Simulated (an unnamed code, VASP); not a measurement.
## SnAu: VASP beside the unnamed code

Wanted: the spread between two codes on one cell, functional and k mesh.

Calculated with the unnamed code; plane waves, with VASP 6.6.1 beside it; relaxation of cell and atoms at PBEsol.

**1. Set-up**

Symmetry: P6_3/mmc, No. 194, hexagonal system. The conventional cell has a = 4.366 Å, b = 4.366 Å, c = 5.578 Å, α = 90.00°, β = 90.00°, γ = 120.00°. Nearest to Au lie 2 Au at 2.79 Å and 6 Sn at 2.88 Å. Nearest to Sn lie 6 Au at 2.88 Å. Farther neighbours are not listed.

**2. VASP: relaxation of cell and atoms, PBEsol**

The relaxed volume is the usual yardstick between codes: its relative difference is about their pressure difference at one cell divided by the bulk modulus.

Lines of VASP's logs that name or quote its potential files are left out.

The input, INCAR:

```
SYSTEM = SnAu
PREC = Accurate
ENCUT = 450
EDIFF = 1E-06
NELM = 100
ISMEAR = 1
SIGMA = 0.15
LREAL = .FALSE.
ALGO = Normal
GGA = PS
NBANDS = 31
LORBIT = 11
LWAVE = .FALSE.
LCHARG = .FALSE.
KPAR = 4
IBRION = 2
NSW = 50
ISIF = 3
EDIFFG = -0.004
```

The input, POSCAR:

```
SnAu
1.0
    4.3658047640      0.0000000000      0.0000000000
   -2.1829023820      3.7808978336      0.0000000000
    0.0000000000      0.0000000000      5.5776867249
Au Sn
2 2
Direct
    0.0000000000      0.0000000000      0.5000000000
    0.0000000000      0.0000000000      0.0000000000
    0.6666666667      0.3333333333      0.7500000000
    0.3333333333      0.6666666667      0.2500000000
```

The input, KPOINTS:

```
Automatic mesh
0
Gamma
10 10 6
0 0 0
```

PAW data sets: Au and Sn_d (PBE family, release 64).

Command:

```
$ mpirun -np 4 vasp_std
```

Numbers of over 12 decimals in the logs are rounded to 6 here.

The program printed:

```text
[banner, memory and clock lines left out]
running    4 mpi-ranks, on    1 nodes
 distrk:  each k-point on    1 cores,    4 groups
 distr:  one band on    1 cores,    1 groups

 POSCAR found type information on POSCAR AuSn
 POSCAR found :  2 types and       4 ions
|                                                                             |
|               ----> ADVICE to this user running VASP <----                  |
|                                                                             |
|     You enforced a specific xc type in the INCAR file but a different       |
|     [... a line on the potential file left out ...]
|     I HOPE YOU KNOW WHAT YOU ARE DOING!                                     |
|                                                                             |

 LDA part: xc-table for (Slater+PW92), standard interpolation
 POSCAR, INCAR and KPOINTS ok, starting setup
 FFT: planning ... GRIDC
 FFT: planning ... GRID_SOFT
 FFT: planning ... GRID
 WAVECAR not read
 entering main loop
       N       E                     dE             d eps       ncg     rms          rms(c)
DAV:   1     0.475074577700E+03    0.47507E+03   -0.22394E+04  3678   0.209E+03
DAV:   2     0.388173755703E+02   -0.43626E+03   -0.41845E+03  3571   0.577E+02
DAV:   3    -0.163518674395E+02   -0.55169E+02   -0.53734E+02  4007   0.166E+02
DAV:   4    -0.183842029632E+02   -0.20323E+01   -0.20208E+01  3938   0.346E+01
DAV:   5    -0.184463167502E+02   -0.62114E-01   -0.62104E-01  4575   0.631E+00    0.105E+01
DAV:   6    -0.172290380488E+02    0.12173E+01   -0.54975E+00  3780   0.152E+01    0.735E+00
DAV:   7    -0.171743223655E+02    0.54716E-01   -0.26212E-01  3873   0.419E+00    0.400E+00
DAV:   8    -0.171500450146E+02    0.24277E-01   -0.63120E-02  4196   0.232E+00    0.354E-01
DAV:   9    -0.171480298764E+02    0.20151E-02   -0.84586E-03  4236   0.945E-01    0.155E-01
DAV:  10    -0.171479144006E+02    0.11548E-03   -0.15822E-03  4253   0.395E-01    0.411E-02
DAV:  11    -0.171479157007E+02   -0.13001E-05   -0.42285E-05  3940   0.573E-02    0.160E-02
DAV:  12    -0.171479159766E+02   -0.27590E-06   -0.57668E-06  3968   0.252E-02
   1 F= -.17147916E+02 E0= -.17147298E+02  d E =-.171479E+02
[...]
2 F= -.17151509E+02 E0= -.17150866E+02  d E =-.359320E-02
[...]
3 F= -.17157959E+02 E0= -.17157209E+02  d E =-.100428E-01
[...]
4 F= -.17157949E+02 E0= -.17157199E+02  d E =-.100329E-01
[...]
5 F= -.17157952E+02 E0= -.17157201E+02  d E =-.282447E-05
[...]
6 F= -.17157960E+02 E0= -.17157210E+02  d E =-.114207E-04
[...]
7 F= -.17157961E+02 E0= -.17157210E+02  d E =-.116498E-04
 curvature:  -0.29 expect dE=-0.389E-05 dE for cont linesearch -0.123E-05
 ZBRENT: interpolating
 opt :   0.4987  next Energy=   -17.157961 (dE=-0.117E-04)
 bond charge predicted
       N       E                     dE             d eps       ncg     rms          rms(c)
DAV:   1    -0.171579656102E+02   -0.42621E-05   -0.10095E-04  3992   0.109E-01    0.138E-02
DAV:   2    -0.171579607999E+02    0.48103E-05   -0.11871E-05  3878   0.351E-02    0.560E-03
DAV:   3    -0.171579604021E+02    0.39786E-06   -0.77868E-07  1750   0.102E-02
   8 F= -.17157960E+02 E0= -.17157210E+02  d E =-.115075E-04
 curvature:  -0.08 expect dE=-0.447E-06 dE for cont linesearch -0.134E-06
 trial: gam= 0.00000 g(F)=  0.487E-48 g(S)=  0.594E-05 ort =-0.101E-04 (trialstep = 0.832E+00)
 search vector abs. value=  0.594E-05
 reached required accuracy - stopping structural energy minimisation
```

Parts of OUTCAR (step 2):

```text
ion  position               nearest neighbor table
   1  0.000  0.000  0.500-   2 2.79   2 2.79   4 2.88   3 2.88   3 2.88   4 2.88   3 2.88   4 2.88

  LATTYP: Found a hexagonal cell.
 ALAT       =     4.3658047640
 C/A-ratio  =     1.2775850104

 Subroutine GETGRP returns: Found 24 space group operations
 (whereof 12 operations were pure point group operations)

The static configuration has the point symmetry D_3d.
 The point group associated with its full space group is D_6h.

 Found     56 irreducible k-points:

   k-points           NKPTS =     56   k-points in BZ     NKDIM =     56   number of bands    NBANDS=     31

   dimension x,y,z NGX =    30 NGY =   30 NGZ =   40
   dimension x,y,z NGXF=    60 NGYF=   60 NGZF=   80

   ENCUT  =  450.0 eV  33.07 Ry    5.75 a.u.   7.55  7.55  9.65*2*pi/ulx,y,z

   NELECT =      50.0000    total number of electrons

 k-points in reciprocal lattice and weights: Automatic mesh
   0.00000000  0.00000000  0.00000000       0.002
   0.10000000  0.00000000  0.00000000       0.010
   0.20000000  0.00000000  0.00000000       0.010
   0.30000000  0.00000000  0.00000000       0.010
   0.40000000 -0.00000000  0.00000000       0.010
   0.50000000  0.00000000  0.00000000       0.005
   0.10000000  0.10000000  0.00000000       0.010
   0.20000000  0.10000000  0.00000000       0.020
   0.30000000  0.10000000  0.00000000       0.020
[...]
0.40000000  0.20000000  0.50000000       0.010
   0.30000000  0.30000000  0.50000000       0.010

 average (electrostatic) potential at core
       1 -65.8296       2 -65.8296       3 -98.5437       4 -98.5437

 E-fermi :   8.3351

 k-point     1 :       0.0000    0.0000    0.0000
  band No.  band energies     occupation
    ...
     19       3.6409      2.00000
     20       3.6409      2.00000
     21       4.5975      2.00000
     22       4.5975      2.00000
     23       7.4768      2.00000
     24       9.2311     -0.00000
     25       9.2311     -0.00000
     26      11.2035     -0.00000
     27      11.2938     -0.00000
     28      11.6639      0.00000
    ...

 k-point     2 :       0.1000    0.0000    0.0000
  band No.  band energies     occupation
    ...
     20       3.6605      2.00000
     21       4.5898      2.00000
     22       4.5981      2.00000
     23       7.4492      2.00000
     24       8.0541      2.02355
     25       8.8452     -0.00002
     26      10.4487     -0.00000
     27      11.9309      0.00000
     28      12.1299      0.00000
     29      12.4126      0.00000
    ...

 k-point     3 :       0.2000    0.0000    0.0000
  band No.  band energies     occupation
    ...
     21       4.5711      2.00000
     22       4.6001      2.00000
     23       6.3857      2.00000
     24       7.3587      2.00000
     25       8.0697      2.03126
     26       9.6241     -0.00000
     27      11.7049      0.00000
     28      12.3952      0.00000
     29      12.7406      0.00000
     30      13.2343      0.00000
    ...

  Total       -0.0156771     -0.0156771     -0.0008813      0.0000000      0.0000000      0.0000000
  in kB       -0.2783652     -0.2783652     -0.0156483      0.0000000      0.0000000      0.0000000
  external PRESSURE =      -0.1907929 kB  Pullay stress =       0.0000000 kB

  energy-cutoff  :      450.00
  volume of cell :       90.23
      direct lattice vectors                 reciprocal lattice vectors
     4.337338512 -0.000000000 -0.000000000     0.230556134  0.133111646  0.000000000
    -2.168669256  3.756245336  0.000000000     0.000000000  0.266223292  0.000000000
    -0.000000000 -0.000000000  5.538403132     0.000000000  0.000000000  0.180557460

 POSITION                                       TOTAL-FORCE (eV/Angst)
 -----------------------------------------------------------------------------------
      4.33734     -0.00000      2.76920         0.000000      0.000000     -0.000000
      4.33734     -0.00000     -0.00000         0.000000     -0.000000     -0.000000
      2.16867      1.25208      4.15380        -0.000000     -0.000000     -0.000000
     -0.00000      2.50416      1.38460        -0.000000      0.000000      0.000000
 -----------------------------------------------------------------------------------
    total drift:                               -0.000000      0.000000     -0.000000

  FREE ENERGIE OF THE ION-ELECTRON SYSTEM (eV)
  ---------------------------------------------------
  free  energy   TOTEN  =       -17.1579604021 eV

  energy  without entropy=      -17.1557085180  energy(sigma->0) =      -17.15720977

 reached required accuracy - stopping structural energy minimisation

 total charge
# of ion       s       p       d       tot
------------------------------------------
    1        0.644   0.418   8.684   9.746
    2        0.644   0.418   8.684   9.746
    3        1.205   0.984  10.009  12.198
    4        1.205   0.984  10.009  12.198
--------------------------------------------------
tot          3.699   2.803  37.386  43.889

[... 3 further parts left out ...]
```

The run keeps the 24 symmetry operations of its start, so it cannot find a distortion of lower symmetry.

**3. The unnamed code: relaxation of cell and atoms, PBEsol**

The unnamed code runs on its default PAW (the set named soft_2) files.

The same cell, functional, mesh and smearing now go to the unnamed code, which takes its cutoff from its data sets.

The input, input.yaml:

```yaml
crystal:
  lattice:
    - [4.365804764, 0.0, 0.0]
    - [-2.182902382, 3.7808978336, 0.0]
    - [0.0, 0.0, 5.5776867249]
  atoms:
    - { symbol: Au, position: [0.0, 0.0, 0.5] }
    - { symbol: Au, position: [0.0, 0.0, 0.0] }
    - { symbol: Sn, position: [0.6666666667, 0.3333333333, 0.75] }
    - { symbol: Sn, position: [0.3333333333, 0.6666666667, 0.25] }
hamiltonian:
  xc: pbesol
  pseudopotentials: { kind: paw }
kpoints:
  mp_grid: { grid: [10, 10, 6] }
scf:
  occupations: { method: methfessel_paxton, width: 0.15 }
relax:
  f_tol: 0.01
  max_steps: 60
  cell: { stress_tol: 0.05 }
output:
  forces: true
  stress: true
  write_density: true
  write_potential: true
  elf: true
  volumetric_format: npy
```

Command:

```
$ dft run input.yaml --threads 4 --pin off --max-ram 9216MiB --backend cpu --events-out ev --progress --plain --runs-dir out
```

The program printed:

```text
Engine: dft, aarch64-unknown-linux-gnu
Pseudopotentials: kind: paw
Pseudopotential: Au, paw, valence charge 19, recommended cutoff 420 eV (normal), Au.paw
Pseudopotential: Sn, paw, valence charge 14, recommended cutoff 420 eV (normal), Sn.paw
Functional definition: PBEsol
  exchange = pbesol_x
  correlation = pbesol_c
Crystal: 4 atoms, lattice volume = 92.069 Å³
Basis set: ecut = 420 eV, 1813 PW (Γ), exchange–correlation on 60×60×80 points (8 copies of the dense FFT grid, shifted against one another)
Bands: 40, of which v1, the nominal top of the filled ones, is band 33 counted from 1 (32 counted from 0)
Symmetry: 24 space group operations
Space group: P63/mmc (ITA 194), of the structure as read, at distance tolerance 4.5e-5 Å
k-points: 56 of 600
Non-local potential: Au, projectors of the file, l = 0: 3, l = 1: 2, l = 2: 2, l = 3: 1
Non-local potential: Sn, projectors of the file, l = 0: 2, l = 1: 2, l = 2: 2, l = 3: 2
PAW form: soft (Blöchl's): semilocal exchange-correlation on the pseudo side does not see the compensation charge
PAW frozen core: Au, regenerated for the run's functional, and the local potential with it (the file was generated under x = pbe(κ = 0.804, μ = 0.219515), c = pbe(β = 0.066725))
PAW frozen core: Sn, regenerated for the run's functional, and the local potential with it (the file was generated under x = pbe(κ = 0.804, μ = 0.219515), c = pbe(β = 0.066725))
PAW one-centre angular grid: Au, 590 points (default); XC on 64 Gauss nodes
PAW one-centre angular grid: Sn, 590 points (default); XC on 64 Gauss nodes
Initial density: superposition of atomic densities (neutral atoms: chi_scale 0, normalization atom), corrected by the library's trained network
Initial wavefunctions: pseudopotential atomic-orbital guess
Functional: x = pbesol(κ = 0.804, μ = 0.123457), c = pbesol(β = 0.046)
SCF iter   1: F=—  HF=-37914.540636 eV  |F-HF|=—  |Δ(HF+E_count)|=         —  Δρ=4.08e-3  dr2=1.38e-2  ethr=1.77e-3  ⟨swp⟩=6.8  Hψ=8963  notcnv=0  defer=4
preconditioner: auto → LDOS  [metal: Δε(μ)=0.047 eV  Ē_g=15.473 eV  σ=0.150 eV  W_gap=0.26  n_scr=22 (ndim 8)  ℏωp=27.4 eV  f_vac=0.027  D(μ)=1.52/eV (n_scr^D=8)  β→1.0]
SCF iter   2: F=—  HF=-37914.540548 eV  |F-HF|=—  |Δ(HF+E_count)|=   8.78e-5  S|Δr|=    0.00e0  Δρ=3.33e-3  dr2=9.71e-3  ethr=2.10e-5  ⟨swp⟩=2.2  Hψ=4359  notcnv=0  defer=4
SCF iter   3: F=—  HF=-37914.536972 eV  |F-HF|=—  |Δ(HF+E_count)|=   3.58e-3  S|Δr|=    0.00e0  Δρ=3.86e-4  dr2=1.41e-4  ethr=1.47e-5  ⟨swp⟩=2.0  Hψ=3524  notcnv=0  defer=4
SCF iter   4: F=—  HF=-37914.536948 eV  |F-HF|=—  |Δ(HF+E_count)|=   2.34e-5  S|Δr|=    0.00e0  Δρ=8.83e-5  dr2=6.85e-6  ethr=2.14e-7  ⟨swp⟩=2.0  Hψ=3858  notcnv=0  defer=4
SCF iter   5: F=—  HF=-37914.536954 eV  |F-HF|=—  |Δ(HF+E_count)|=   5.34e-6  S|Δr|=    0.00e0  Δρ=1.78e-5  dr2=3.04e-7  ethr=1.04e-8  ⟨swp⟩=2.0  Hψ=3528  notcnv=0  defer=4
SCF iter   6: F=-37914.536954 eV  HF=-37914.536954 eV  |F-HF|=1.02e-10  |Δ(HF+E_count)|=   1.00e-7  S|Δr|=    0.00e0  Δρ=3.10e-6  dr2=9.09e-9  ethr=1.52e-10  ⟨swp⟩=8.6  Hψ=13117  notcnv=0
SCF 1 converged in 6 iterations: F = -37914.536954 eV  dr2 = 9.09e-9
  greatest PAW one-centre occupation: 1.001 electrons in one spin orbital (limit 2), on the Au atom at site 0 (counted from 0), in its partial waves of l = 0
relax step   1: F+E_penalty+E_count = -37914.53695385 eV  Δ(F+E_penalty+E_count) = +0.000e0 eV  max|allowed force component| = 1.850e-17 eV/Å  Δτ_max = 0.0000 Å  P = -1.669 GPa  Ω = 92.069 Å³  (6 SCF iters, dr2 threshold 1.00e-7 eV, accepted)
[...]
relax step   2: F+E_penalty+E_count = -37914.53424612 eV  Δ(F+E_penalty+E_count) = +2.708e-3 eV  max|allowed force component| = 5.667e-17 eV/Å  Δτ_max = 0.0000 Å  P = +2.182 GPa  Ω = 88.243 Å³  energy of the carried Pulay correction = +1.191e-3 eV  (6 SCF iters, dr2 threshold 4.00e-7 eV, rejected (line search))
[...]
relax step   3: F+E_penalty+E_count = -37914.54703234 eV  Δ(F+E_penalty+E_count) = -1.008e-2 eV  max|allowed force component| = 4.684e-17 eV/Å  Δτ_max = 0.0000 Å  P = -0.099 GPa  Ω = 90.365 Å³  energy of the carried Pulay correction = +5.236e-4 eV  (8 SCF iters, accepted)
[...]
relax step   4: F+E_penalty+E_count = -37914.54709375 eV  Δ(F+E_penalty+E_count) = -6.142e-5 eV  max|allowed force component| = 6.592e-17 eV/Å  Δτ_max = 0.0000 Å  P = -0.002 GPa  Ω = 90.267 Å³  energy of the carried Pulay correction = +5.541e-4 eV  (4 SCF iters, dr2 threshold 3.00e-8 eV, accepted)
[...]
relax step   5: F+E_penalty+E_count = -37914.54656033 eV  Δ(F+E_penalty+E_count) = +5.334e-4 eV  max|allowed force component| = 6.997e-17 eV/Å  Δτ_max = 0.0000 Å  P = +0.000 GPa  Ω = 90.267 Å³  stress off target by 7.98e-4 GPa  SCF on the basis re-selected at this cell (its energy is not comparable with the rows above)  (5 SCF iters)
basis re-selected at this cell: Δ(F+E_penalty+E_count) = +5.334e-4 eV, ΔP = +0.002 GPa vs the last step (what re-selecting the basis moved, of the pressure what is left beyond the Pulay correction that the steps carried, after the strain that the cell walked since its last selection, with what the two solves' SCF thresholds leave and, on support functions, any second-order correction that the steps lacked; it is no m [...]
SCF converged after 5 iterations
Stability not checked: this state was not tested for a lower state beside it, because cold or Methfessel-Paxton smearing, or corrected tetrahedra, fill the levels in a way that the test cannot read (fill_not_monotonic; see scf.lower_state_search)
Free energy (F): -37914.546560 eV
Harris-Foulkes:  -37914.546560 eV  (|F-HF|=2.18e-11)
Internal energy: -37914.544319 eV  (E = F + TS)
E sigma→0 (E₀):  -37914.546000 eV
Entropy (-TS):   -0.002242 eV (-0.560 meV/atom)
Fermi energy:    14.204960 eV
--- Per-component energies (eV) ---
  E_band       = -757.657025
  E_kinetic    = 1584.377849
  E_local      = -6317.583069  (includes V_loc(G=0)·N_el)
  E_nonlocal   = 90.802522
  E_hartree    = 3033.396460
  E_xc         = -1212.993936
  E_vxc        = -744.954124  (∫ρ·V_xc dr)
  E_paw        = -27261.538618  (= ΣΔE_a)
  E_vpaw       = -1437.095525  (= ΣTr[D̂ρ^β])
  E_aug_tail   = 0.002707  (compensation charges beyond the density's cutoff)
  E_ewald      = -7832.196870
  E_core_change = 1.188638  (= ΣΔE_core)
  E_smearing   = -0.002242  (= −TS)
  E_closure    = -0.000000  (closes the sum)
  Σ components = -37914.546560   (vs F -37914.546560, Δ=0.00e0)
--- Forces (eV/Å), atoms counted from 1 ---
  atom   1  Au    -0.00000000    -0.00000000    -0.00000000
  atom   2  Au     0.00000000     0.00000000     0.00000000
  atom   3  Sn     0.00000000     0.00000000    -0.00000000
  atom   4  Sn    -0.00000000    -0.00000000     0.00000000
  max |Σ_I F_I| component: 1.39e-17 eV/Å
--- Stress (GPa, compression-positive) ---
        0.000424      -0.000000       0.000000
       -0.000000       0.000424      -0.000000
        0.000000      -0.000000      -0.000798
  P = ⅓ Tr σ = 0.0000 GPa (0.000 kbar)
--- Band table (eV; the first three rows and the last of 56) ---
  k-point 0: bands = [... 29 lower, 10.4721, 13.3534, 15.0982, 15.0982, 17.0703, 17.1784, 17.5393, 17.5393, ... 3 higher]
  k-point 1: bands = [... 29 lower, 10.2694, 13.1848, 15.3837, 15.3837, 16.6853, 17.4384, 17.4905, 17.4905, ... 3 higher]
  k-point 2: bands = [... 29 lower, 9.8304, 13.3311, 15.5668, 16.0584, 16.0584, 17.2815, 17.2815, 18.3172, ... 3 higher]
  k-point 55: bands = [... 29 lower, 9.6197, 10.9588, 10.9588, 12.1229, 12.1229, 19.0426, 19.0426, 19.9186, ... 3 higher]
--- Relaxed structure (4 steps of the walk, 3 accepted, 1 SCFs on fresh bases) ---
  F+E_penalty+E_count = -37914.54656033 eV   max|allowed force component| = 6.997e-17 eV/Å   (the final SCF, on the basis selected at the relaxed cell)
  cell:  # Å, volume = 90.2673 Å³
    - [4.336854, 0, 0]
    - [-2.168427, 3.755826, 0]
    - [0, 0.0, 5.541789]
  atoms:
    - { symbol: Au, position: [0, 0, 0.5] }
    - { symbol: Au, position: [0, 0, 0] }
    - { symbol: Sn, position: [0.666667, 0.333333, 0.75] }
    - { symbol: Sn, position: [0.333333, 0.666667, 0.25] }
```

The job ended after 16 s (4 threads of Arm Neoverse V1, shared host; peak memory 0.53 GiB; 60 s of CPU time).

**4. Differences**

Known differences besides the potentials themselves: both relaxations stop at a tolerance, which leaves soft axes loose, and VASP keeps its plane-wave basis; the data sets hold 66 valence electrons in the unnamed code (default PAW (the set named soft_2) files) and 50 in VASP; the cutoff is 420 eV in the unnamed code and 450 eV in VASP; the unnamed code makes its cores anew for this functional, VASP keeps those of its PBE data sets; VASP leaves aspherical gradient terms in its spheres out (LASPH is not set), the unnamed code keeps them; the unnamed code adds a Pulay correction to the stress that steers its cell, VASP none. Total energies have different zeros and are not compared.

The two programs side by side:

| quantity | unnamed code | VASP | difference |
| --- | --- | --- | --- |
| volume (Å³) | 90.27 | 90.23 | +0.04 % |
| edge a after relaxation, in the typed setting (Å) | 4.337 | 4.337 | -0.01 % |
| edge c after relaxation, in the typed setting (Å) | 5.542 | 5.538 | +0.06 % |

The walks stopped with 0.00 GPa left in the unnamed code and -0.02 GPa in VASP; each walk ends within a tolerance, so the volume difference is uncertain by about these residues over the bulk modulus, most in soft cells.

**5. Results**

| Property | Result |
| --- | --- |
| difference in edge c after relaxation, in the typed setting (relaxation of cell and atoms, PBEsol) | 0.061 % |

**Reading.** The difference in edge c after relaxation, in the typed setting is 0.061 % (relaxation of cell and atoms, PBEsol), within the 1.2 % picked in this series as the mark of a large difference, as far as the stopping tolerances let one tell. How closely two codes agree says nothing of how well the functional describes the real material.

[Lines on the potential files, build, host, timing and source positions are cut from VASP's logs without a mark.]

[Logs are printed without paths, hosts, clocks, repeated set-up lines and the standing remarks that a program may print on its own settings, such as how far it seeks lower states.]

[Hosts, paths, dates, database ids (printed as entryN), source tags and the programs' standing remarks are cut or masked in the printed files.]
